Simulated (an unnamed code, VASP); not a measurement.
# Cross-check of PtS2 between VASP and the unnamed code, part 2 of 2

Aim: how closely do two programs agree when they are given the same cell, functional and k mesh? Of the first pair: The structure shown is the start of the unnamed-code relaxation below; VASP solves that cell, so the two are compared at the walk's first step.

VASP 6.6.1 and the unnamed code.

So far: The structure; the unnamed code: relaxation, PBE with D3(BJ); VASP: single point, PBE with D3(BJ), start cell, pair 1.

### Step 4. Differences

Known differences besides the potentials themselves: the data sets hold 90 valence electrons in the unnamed code (on its default PAW (the set named soft_2) files) and 66 in VASP; the cutoff is 420 eV in the unnamed code and 400 eV in VASP. Total energies have different zeros and are not compared.

Forces (eV/Å; atoms numbered as in POSCAR):

```tsv
atom	unnamed code x, y, z	VASP x, y, z
S1	0.000, 0.000, 1.359	0.000, 0.000, 1.315
S2	0.000, 0.000, -1.260	0.000, 0.000, -1.216
S3	0.000, 0.000, 1.291	0.000, 0.000, 1.246
S4	0.000, 0.000, -1.291	0.000, 0.000, -1.246
S5	0.000, 0.000, 1.260	0.000, 0.000, 1.216
S6	0.000, 0.000, -1.359	0.000, 0.000, -1.315
Pt7	0.000, 0.000, -0.230	0.000, 0.000, -0.225
Pt8	0.000, 0.000, 0.000	0.000, 0.000, 0.000
Pt9	0.000, 0.000, 0.230	0.000, 0.000, 0.225
```

The forces differ by 21 meV/Å r.m.s., which is 3.5 % of the r.m.s. force of 0.597 eV/Å (both taken over all components). VASP's last cycles still show a density residual of 1e-02, so its state may not be settled. Where the cell holds vacuum, a pressure given here is an average over it and none of the material.

### Step 5. The unnamed code: relaxation, PBE with D3(BJ)

This run makes the geometry at which the two programs are then compared.

The structure compared here is the end of the unnamed-code relaxation.

This is the run of step 2 again, met here at its other cell.

### Step 6. VASP: single point, PBE with D3(BJ), cell relaxed in part, pair 2

The same cell, functional, mesh and smearing now go to VASP, with its own data sets.

INCAR reads:

```
SYSTEM = PtS2
PREC = Accurate
ENCUT = 500
EDIFF = 1E-06
NELM = 120
ISMEAR = -1
SIGMA = 0.02
LREAL = .FALSE.
ALGO = Normal
GGA = PE
IVDW = 12
NBANDS = 42
LASPH = .TRUE.
LORBIT = 11
LWAVE = .FALSE.
LCHARG = .FALSE.
ISIF = 2
GGA_COMPAT = .FALSE.
EFERMI = MIDGAP
KPAR = 2
```

POSCAR reads:

```
PtS2
1.0
    3.5666665110      0.0000000000      0.0000000000
   -1.7833332555      3.0888238053      0.0000000000
    0.0000000000      0.0000000000     27.3652152000
S Pt
6 3
Direct
    0.3333333333      0.6666666667      0.7181051420
    0.6666666667      0.3333333333      0.6287444390
    0.3333333333      0.6666666667      0.5444075010
    0.6666666667      0.3333333333      0.4555924990
    0.3333333333      0.6666666667      0.3712555610
    0.6666666667      0.3333333333      0.2818948580
    0.0000000000      0.0000000000      0.6728457604
    0.0000000000      0.0000000000      0.5000000000
    0.0000000000      0.0000000000      0.3271542396
```

KPOINTS reads:

```
Automatic mesh
0
Gamma
6 6 1
0 0 0
```

PAW data sets: S and Pt (PBE family, release 64).

On the command line:

```bash
mpirun -np 2 vasp_std
```

Numbers of over 12 decimals in the logs are rounded to 6 here.

Log:

```text
[... set-up lines as in an earlier step ...]
 entering main loop
       N       E                     dE             d eps       ncg     rms          rms(c)
DAV:   1     0.466663081735E+03    0.46666E+03   -0.27520E+04   588   0.128E+03
DAV:   2    -0.503554769112E+01   -0.47170E+03   -0.44785E+03   778   0.256E+02
DAV:   3    -0.485727163764E+02   -0.43537E+02   -0.41911E+02   712   0.802E+01
DAV:   4    -0.500579161613E+02   -0.14852E+01   -0.14698E+01   768   0.157E+01
[...]
DAV:  14    -0.461122725925E+02    0.11086E-03   -0.23568E-04   680   0.540E-02    0.103E-01
DAV:  15    -0.461122674211E+02    0.51715E-05   -0.23706E-05   742   0.193E-02    0.477E-02
DAV:  16    -0.461122675821E+02   -0.16100E-06   -0.23205E-06   500   0.713E-03
   1 F= -.49584965E+02 E0= -.49584965E+02  d E =-.593167E-09
```

OUTCAR, selected parts (step 6):

```text
 Edisp (eV)   -3.47270

  Total      -0.53020    -0.53020    -0.34322     0.00000     0.00000    -0.00000
  in kB      -2.81773    -2.81773    -1.82401     0.00000     0.00000    -0.00000
  external pressure =       -2.49 kB  Pullay stress =        0.00 kB

 POSITION                                       TOTAL-FORCE (eV/Angst)
 -----------------------------------------------------------------------------------
     -0.00000      2.05922     19.65110        -0.000000      0.000000     -0.034953
      1.78333      1.02961     17.20573         0.000000      0.000000      0.041404
     -0.00000      2.05922     14.89783         0.000000     -0.000000     -0.039470
      1.78333      1.02961     12.46739        -0.000000      0.000000      0.039470
     -0.00000      2.05922     10.15949         0.000000     -0.000000     -0.041404
      1.78333      1.02961      7.71411        -0.000000     -0.000000      0.034953
      0.00000      0.00000     18.41257         0.000000      0.000000     -0.002850
      0.00000      0.00000     13.68261         0.000000      0.000000      0.000000
      0.00000      0.00000      8.95265        -0.000000      0.000000      0.002850
 -----------------------------------------------------------------------------------
    total drift:                               -0.000000     -0.000000      0.000000

  FREE ENERGIE OF THE ION-ELECTRON SYSTEM (eV)
  ---------------------------------------------------
  free  energy   TOTEN  =       -49.5849651420 eV

  energy  without entropy=      -49.5849651414  energy(sigma->0) =      -49.58496514

[... 1 part as in an earlier step ...]

[... 2 further parts left out ...]
[key lines of the parts left out:]
E-fermi :   1.6072
```

### Step 7. Differences

What differs besides the data sets and the points named for the pairs above, as far as they apply: the data sets hold 90 valence electrons in the unnamed code (on its default PAW (the set named soft_2) files) and 66 in VASP; the cutoff is 420 eV in the unnamed code and 500 eV in VASP; the unnamed code's pressure holds a Pulay correction, VASP's none. Total energies have different zeros and are not compared.

Compared:

```tsv
quantity	unnamed code	VASP	difference
pressure (GPa)	-0.01	-0.25	+0.24
gap on the k mesh (eV)	0.775	0.781	-0.007
```

The largest component of a force difference here is 42 meV/Å. A gap on the mesh is an upper bound, since the band edges may lie between its points; neither run holds spin-orbit coupling, which can move the band edges of a compound of Pt. Where the cell holds vacuum, a pressure given here is an average over it and none of the material.

### Step 8. Outcome

| Item | Value |
| --- | --- |
| r.m.s. force difference (single point, PBE with D3(BJ), start cell, pair 1) | 3.5 % of the r.m.s. force |
| r.m.s. force difference (single point, PBE with D3(BJ), cell relaxed in part, pair 2) | 19 meV/Å |

In words: The r.m.s. force difference is 19 meV/Å (single point, PBE with D3(BJ), cell relaxed in part, pair 2), beyond the 12 meV/Å picked in this series as the mark of a large difference. The data sets hold unlike numbers of valence electrons (90 in the unnamed code and 66 in VASP), so part of the differences may come from the potentials. What causes the difference of the single point, PBE with D3(BJ), start cell, pair 1 pair stays open here. What causes the difference of the single point, PBE with D3(BJ), cell relaxed in part, pair 2 pair stays open here. How closely two codes agree says nothing of how well the functional describes the real material.

[Lines on the potential files, build, host, timing and source positions are cut from VASP's logs without a mark.]

[Logs are printed without paths, hosts, clocks, repeated set-up lines and the standing remarks that a program may print on its own settings, such as how far it seeks lower states.]

[Hosts, paths, dates, database ids (printed as entryN), source tags and the programs' standing remarks are cut or masked in the printed files.]

[VASP runs that did not converge can be left out without a line of their own.]
